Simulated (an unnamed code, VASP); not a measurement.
# Cross-check of H4C between VASP and the unnamed code, part 3 of 3

Aim: how closely do two programs agree when they are given the same cell, functional and k mesh? The cell is taken from a series of runs on this material, whose earlier steps may have relaxed, scaled, displaced or heated it; both programs get it as it stands.

VASP 6.6.1 and the unnamed code.

So far: The starting structure; VASP: zone-centre phonons, LDA.

## (3) the unnamed code: zone-centre phonons, LDA

Level of this step: the unnamed code beside VASP: Kohn-Sham DFT, plane waves, LDA (unnamed code).

The unnamed code runs on its default PAW (the set named soft_2) files.

The same cell, functional (in two slightly different forms) and mesh now go to the unnamed code, which takes its cutoff from its data sets.

input.yaml

```yaml
crystal:
  lattice:
    - [-2.1259784733, 2.1259784733, 2.1259784733]
    - [2.1259784733, -2.1259784733, 2.1259784733]
    - [2.1259784733, 2.1259784733, -2.1259784733]
  atoms:
    - { symbol: H, position: [0.0, 0.0, 0.7012275935] }
    - { symbol: H, position: [0.7012275935, 0.0, 0.0] }
    - { symbol: H, position: [0.0, 0.7012275935, 0.0] }
    - { symbol: H, position: [0.2987724065, 0.2987724065, 0.2987724065] }
    - { symbol: C, position: [0.0, 0.0, 0.0] }
kpoints:
  mp_grid: { grid: [8, 8, 8] }
hamiltonian:
  xc: lda
scf:
  occupations: { method: fixed }
output:
  eigenvalues: true
phonons:
  method: dfpt
  dielectric: true
  rigid_motions: translations
  raman: true
```

Started as:

```
$ dft run input.yaml --threads 4 --pin off --max-ram 7168MiB --backend cpu --events-out ev --progress --plain --runs-dir out
```

Numbers of over 12 decimals in the logs are rounded to 6 here.

The log of the run:

```text
Engine: dft, aarch64-unknown-linux-gnu
Pseudopotentials: kind: paw
Pseudopotential: H, paw, valence charge 1, recommended cutoff 420 eV (normal), H.paw
Pseudopotential: C, paw, valence charge 4, recommended cutoff 420 eV (normal), C.paw
Functional definition: SPW92
  exchange = slater_x
  correlation = pw_c
Crystal: 5 atoms, lattice volume = 38.436 Å³
Basis set: ecut = 420 eV, 767 PW (Γ), exchange–correlation on 50×50×50 points (8 copies of the dense FFT grid, shifted against one another)
Bands: 9, of which v1, the nominal top of the filled ones, is band 4 counted from 1 (3 counted from 0)
Symmetry: 24 space group operations
k-points: 150 of 512 (irreducible under 2 space group operations, time reversal used)
Non-local potential: H, projectors of the file, l = 0: 2, l = 1: 1
Non-local potential: C, projectors of the file, l = 0: 2, l = 1: 2, l = 2: 1
PAW form: soft (Blöchl's): semilocal exchange-correlation on the pseudo side does not see the compensation charge
PAW frozen core: C, regenerated for the run's functional, and the local potential with it (the file was generated under x = pbe(κ = 0.804, μ = 0.219515), c = pbe(β = 0.066725))
PAW one-centre angular grid: H, 110 points (default); XC on 64 Gauss nodes
PAW one-centre angular grid: C, 110 points (default); XC on 64 Gauss nodes
Initial density: superposition of atomic densities (neutral atoms: chi_scale 0, normalization atom), corrected by the library's trained network
Initial wavefunctions: pseudopotential atomic-orbital guess
Functional: x = slater, c = lda
SCF iter   1: F=—  HF=-306.403157 eV  |F-HF|=—  |Δ(HF+E_count)|=         —  Δρ=1.01e-2  dr2=1.91e-2  ethr=1.77e-3  ⟨swp⟩=3.7  Hψ=6955  notcnv=0  defer=342
preconditioner: auto → none  [insulator: Δε(μ)=7.526 eV  Ē_g=15.323 eV  n_scr=12 (ndim 8)  ℏωp=16.9 eV  f_vac=0.000  ε∞_Penn≈2.2]
SCF iter   2: F=—  HF=-306.397327 eV  |F-HF|=—  |Δ(HF+E_count)|=   5.83e-3  Δρ=3.69e-3  dr2=2.97e-3  ethr=2.39e-4  ⟨swp⟩=1.0  Hψ=2550  notcnv=0  defer=342
SCF iter   3: F=—  HF=-306.396309 eV  |F-HF|=—  |Δ(HF+E_count)|=   1.02e-3  Δρ=1.04e-3  dr2=3.72e-4  ethr=3.72e-5  ⟨swp⟩=3.0  Hψ=2085  notcnv=0  defer=439
SCF iter   4: F=—  HF=-306.396189 eV  |F-HF|=—  |Δ(HF+E_count)|=   1.20e-4  Δρ=1.62e-4  dr2=5.08e-6  ethr=4.64e-6  ⟨swp⟩=2.5  Hψ=1973  notcnv=0  defer=412
SCF iter   5: F=—  HF=-306.396190 eV  |F-HF|=—  |Δ(HF+E_count)|=   1.10e-6  Δρ=8.68e-5  dr2=2.21e-6  ethr=6.35e-8  ⟨swp⟩=2.0  Hψ=1790  notcnv=0  defer=156
SCF iter   6: F=—  HF=-306.396189 eV  |F-HF|=—  |Δ(HF+E_count)|=   5.05e-7  Δρ=2.21e-5  dr2=1.48e-7  ethr=2.76e-8  ⟨swp⟩=2.4  Hψ=1802  notcnv=0  defer=151
SCF iter   7: F=—  HF=-306.396188 eV  |F-HF|=—  |Δ(HF+E_count)|=   8.92e-7  Δρ=3.06e-6  dr2=2.57e-9  ethr=1.84e-9  ⟨swp⟩=2.6  Hψ=1753  notcnv=0  defer=156
SCF iter   8: F=-306.396188 eV  HF=-306.396188 eV  |F-HF|=3.35e-12  |Δ(HF+E_count)|=  6.54e-10  Δρ=2.06e-7  dr2=7.09e-12  ethr=1.25e-12  ⟨swp⟩=10.1  Hψ=8563  notcnv=0
SCF 1 converged in 8 iterations: F = -306.396188 eV  dr2 = 7.09e-12
  greatest PAW one-centre occupation: 0.653 electrons in one spin orbital (limit 2), on the C atom at site 4 (counted from 0), in its partial waves of l = 0
DFPT response loops at Γ: preconditioner auto → none (the input reference at scf.mixing.eps_inf says where Resta's filter doesn't serve); β = 0.50; Broyden in place of MSR1
── the response to a field inside a basis, on 8×8×8 k-points: an SCF that follows is theirs, and a resumed run solves both again ──
Bands: 5, of which v1, the nominal top of the filled ones, is band 4 counted from 1 (3 counted from 0)
k-points: 26 of 512 (time reversal used)
Initial density: handed on by an earlier stage of this run
Initial wavefunctions: pseudopotential atomic-orbital guess (no wavefunctions were taken with the density)
Eigensolver: Dense (26 Hₖ)
SCF iter   1: F=—  HF=-306.399756 eV  |F-HF|=—  |Δ(HF+E_count)|=         —  Δρ=4.58e-4  dr2=1.46e-5  ethr=1.00e-1
preconditioner: auto → none  [insulator: Δε(μ)=7.852 eV  Ē_g=12.439 eV  n_scr=12 (ndim 8)  ℏωp=16.9 eV  f_vac=0.000  ε∞_Penn≈2.9]
SCF iter   2: F=—  HF=-306.399760 eV  |F-HF|=—  |Δ(HF+E_count)|=   3.84e-6  Δρ=2.23e-4  dr2=3.17e-6  ethr=1.82e-7
SCF iter   3: F=—  HF=-306.399762 eV  |F-HF|=—  |Δ(HF+E_count)|=   1.83e-6  Δρ=5.02e-5  dr2=6.93e-7  ethr=3.96e-8
SCF iter   4: F=—  HF=-306.399762 eV  |F-HF|=—  |Δ(HF+E_count)|=   1.59e-7  Δρ=4.96e-6  dr2=4.00e-9  ethr=8.66e-9
SCF iter   5: F=-306.399762 eV  HF=-306.399762 eV  |F-HF|=5.12e-13  |Δ(HF+E_count)|=  4.81e-10  Δρ=1.07e-7  dr2=2.30e-12  ethr=5.00e-11
SCF 1 converged in 5 iterations: F = -306.399762 eV  dr2 = 2.30e-12
DFPT response loops at Γ: mixed as the last ones told, above
DFPT response loops at Γ: mixed as the last ones told, above
DFPT response loops at Γ: mixed as the last ones told, above
SCF converged after 8 iterations
Free energy (F): -306.396188 eV
Harris-Foulkes:  -306.396188 eV  (|F-HF|=3.35e-12)
Internal energy: -306.396188 eV  (E = F + TS)
E sigma→0 (E₀):  -306.396188 eV
Fermi energy:    -4.336834 eV
--- Per-component energies (eV) ---
  E_band       = -57.766331
  E_kinetic    = 145.172765
  E_local      = -284.853655  (includes V_loc(G=0)·N_el)
  E_nonlocal   = 34.880044
  E_hartree    = 81.051907
  E_xc         = -82.353702
  E_vxc        = -104.573170  (∫ρ·V_xc dr)
  E_paw        = -94.102016  (= ΣΔE_a)
  E_vpaw       = -10.490816  (= ΣTr[D̂ρ^β])
  E_aug_tail   = -0.005309  (compensation charges beyond the density's cutoff)
  E_ewald      = -106.249053
  E_core_change = 0.062833  (= ΣΔE_core)
  E_smearing   = -0.000000  (= −TS)
  E_closure    = -0.000000  (closes the sum)
  Σ components = -306.396188   (vs F -306.396188, Δ=0.00e0)
--- Band table (eV; the first three rows and the last of 150) ---
  k-point 0: bands = ["-13.6714", "-4.3368", "-4.3368", "-4.3368", "3.2477", "7.6512", "7.6512", "7.6512", "13.4335"]
  k-point 1: bands = ["-13.5626", "-4.6984", "-4.4585", "-4.3455", "3.6242", "7.2964", "7.5271", "8.1500", "11.7553"]
  k-point 2: bands = ["-13.2763", "-5.5155", "-4.7321", "-4.3682", "4.3527", "6.6327", "7.2333", "9.5034", "11.4462"]
  k-point 149: bands = ["-12.2003", "-5.9341", "-5.9341", "-5.9341", "5.3949", "5.3949", "10.6706", "10.6706", "10.6706"]
--- Phonons (Γ-DFPT): 2 representative perturbations + reference, on 150 of 512 k-points (Σ response iterations 7) ---
  k mesh reduced under 2 symmetry operations, with k and −k counted as one. Each operation leaves every solved perturbation unchanged. A smaller set is not considered because the run solves the response to a homogeneous field
  ASR residual: 1.372e-4 → 0.000e0 eV/Å²; symmetrization residual: 4.164e-7 eV/Å²
  ASR residual per site (eV/Å²): 8.89e-5 8.89e-5 8.89e-5 8.89e-5 1.37e-4
  Γ frequencies (cm⁻¹): 0.00 0.00 0.00 208.81 208.81 208.81 1236.42 1236.42 1236.42 1435.68 1435.68 2918.43 3058.99 3058.99 3058.99
  ε∞ (high-frequency dielectric tensor):
        2.203687    -0.000000     0.000000
        0.000000     2.203687     0.000000
       -0.000000     0.000000     2.203687
  ε⁰ (static dielectric tensor: ions relaxed, cell fixed):
        2.231811    -0.000000    -0.000000
       -0.000000     2.231811    -0.000000
       -0.000000    -0.000000     2.231811
  ε⁰ − ε∞ (ionic part):
        0.028123    -0.000000    -0.000000
       -0.000000     0.028123    -0.000000
       -0.000000    -0.000000     0.028123
  softest optical mode at Γ: 208.81 cm⁻¹; the repairs (sum rule, projections) moved no ω² at Γ by more than (5.34 cm⁻¹)²
  Born effective charges Z* (e; rows j = field, columns β = displacement):
    site 0:
         0.06619   -0.03630    0.03630
        -0.03630    0.06619    0.03630
         0.03630    0.03630    0.06619
    site 1:
         0.06619    0.03630    0.03630
         0.03630    0.06619   -0.03630
         0.03630   -0.03630    0.06619
    site 2:
         0.06619    0.03630   -0.03630
         0.03630    0.06619    0.03630
        -0.03630    0.03630    0.06619
    site 3:
         0.06619   -0.03630   -0.03630
        -0.03630    0.06619   -0.03630
        -0.03630   -0.03630    0.06619
    site 4:
        -0.26474   -0.00000    0.00000
        -0.00000   -0.26474   -0.00000
        -0.00000    0.00000   -0.26474
  Z* charge neutrality: 3.180e-5 e pre-enforcement
  k-mesh period / interband length: 29.5 Å / 1.05 Å = 28.18 at k = (0.0000, 0.0000, 0.0000), direct gap 7.585 eV — 14 or more, which is no proof of convergence
  Raman tensors (in the event stream and the table raman_tensors.tsv): an entry may err by 1.9e-3 Å², one of the second-order susceptibility by 1.2e-3 pm/V (basis, points and sum rule); their sum over the sites missed zero by 8.292e-5 Å² ahead of its enforcement
  optical modes at Γ without the LO–TO term, one row a degenerate level:
      ω (cm⁻¹)  modes    IR ((D/Å)²/amu)  static Raman (Å⁴/amu)  depolarisation
        208.81      3             0.0000                 0.0000               —
       1236.42      3             2.3230                 1.6943           0.750
       1435.68      2             0.0000                 8.9077           0.750
       2918.43      1             0.0000               872.5887           0.000
       3058.99      3             0.0079               629.9409           0.750
  optical modes at Γ + LO–TO along q̂ = [1.0000, 0.0000, 0.0000]:
      ω (cm⁻¹)  modes    IR ((D/Å)²/amu)  static Raman (Å⁴/amu)  depolarisation
        208.81      3             0.0000                 0.0000               —
       1236.42      2             1.5487                 1.1295           0.750
       1244.28      1             0.7743                 0.5096           0.750
       1435.68      2             0.0000                 8.9077           0.750
       2918.43      1             0.0000               872.5887           0.000
       3058.99      2             0.0053               419.9606           0.750
       3059.00      1             0.0027               209.9232           0.750
  optical modes at Γ + LO–TO along q̂ = [0.0000, 1.0000, 0.0000]:
      ω (cm⁻¹)  modes    IR ((D/Å)²/amu)  static Raman (Å⁴/amu)  depolarisation
        208.81      3             0.0000                 0.0000               —
       1236.42      2             1.5487                 1.1295           0.750
       1244.28      1             0.7743                 0.5096           0.750
       1435.68      2             0.0000                 8.9077           0.750
       2918.43      1             0.0000               872.5887           0.000
       3058.99      2             0.0053               419.9606           0.750
       3059.00      1             0.0027               209.9232           0.750
  optical modes at Γ + LO–TO along q̂ = [0.0000, 0.0000, 1.0000]:
      ω (cm⁻¹)  modes    IR ((D/Å)²/amu)  static Raman (Å⁴/amu)  depolarisation
        208.81      3             0.0000                 0.0000               —
       1236.42      2             1.5487                 1.1295           0.750
       1244.28      1             0.7743                 0.5096           0.750
       1435.68      2             0.0000                 8.9077           0.750
       2918.43      1             0.0000               872.5887           0.000
       3058.99      2             0.0053               419.9606           0.750
       3059.00      1             0.0027               209.9232           0.750
```

Wall time 15 s (4 threads of Arm Neoverse V2, shared host).

In the SCF lines HF is the Harris–Foulkes energy and dr2 the Hartree energy of the density residual, in eV; the loop may stop once dr2 is under the threshold and the program's other checks hold. Hψ counts applications of the Hamiltonian.

## (4) Comparison

Known differences besides the potentials themselves: fixed occupations in the unnamed code, narrow Gaussian smearing in VASP; VASP's response is taken on the typed mesh, the unnamed code refines its own for the field response alone; the cutoff is 420 eV in the unnamed code and 600 eV in VASP; VASP's log shows a relativistic correction to its local exchange, the unnamed code's none. Total energies have different zeros and are not compared.

Both answers:

```tsv
quantity	unnamed code	VASP	difference
ε∞ xx	2.20	2.20	+0.02 %
ε∞ yy	2.20	2.20	+0.02 %
ε∞ zz	2.20	2.20	+0.02 %
Born charge of H1 (mean of the diagonal) (e)	0.07	0.07	0.00
Born charge of C5 (mean of the diagonal) (e)	-0.26	-0.26	0.00
optical mode 1 to 3 (cm⁻¹)	208.8	198.8	+5.04 %
optical mode 4 to 6 (cm⁻¹)	1236.4	1237.1	-0.05 %
optical mode 7 to 8 (cm⁻¹)	1435.7	1438.5	-0.20 %
optical mode 9 (cm⁻¹)	2918.4	2927.3	-0.30 %
optical mode 10 to 12 (cm⁻¹)	3059.0	3066.4	-0.24 %
```

Modes are paired by rising frequency, not by their patterns, so a pair may set unlike modes beside each other; they are those without the splitting of longitudinal modes.

## (5) Summary of results

```
r.m.s. difference of the optical zone-centre modes, each program's sorted by frequency (zone-centre phonons, LDA) : 6.8 cm⁻¹
difference in optical mode 1 to 3 (zone-centre phonons, LDA)                                                      : +5.0 %
```

The r.m.s. difference of the optical zone-centre modes, each program's sorted by frequency is 6.8 cm⁻¹ (zone-centre phonons, LDA). Among the rows given in per cent, the largest difference of the zone-centre phonons, LDA pair is in optical mode 1 to 3, +5.0 %. Such differences can come from data sets, numerical settings and the points named under the comparisons, not from the functional's error against experiment.

[Lines on the potential files, build, host, timing and source positions are cut from VASP's logs without a mark.]

[Logs are printed without paths, hosts, clocks, repeated set-up lines and the standing remarks that a program may print on its own settings, such as how far it seeks lower states.]

[Hosts, paths, dates, database ids (printed as entryN), source tags and the programs' standing remarks are cut or masked in the printed files.]

[VASP runs that did not converge can be left out without a line of their own.]
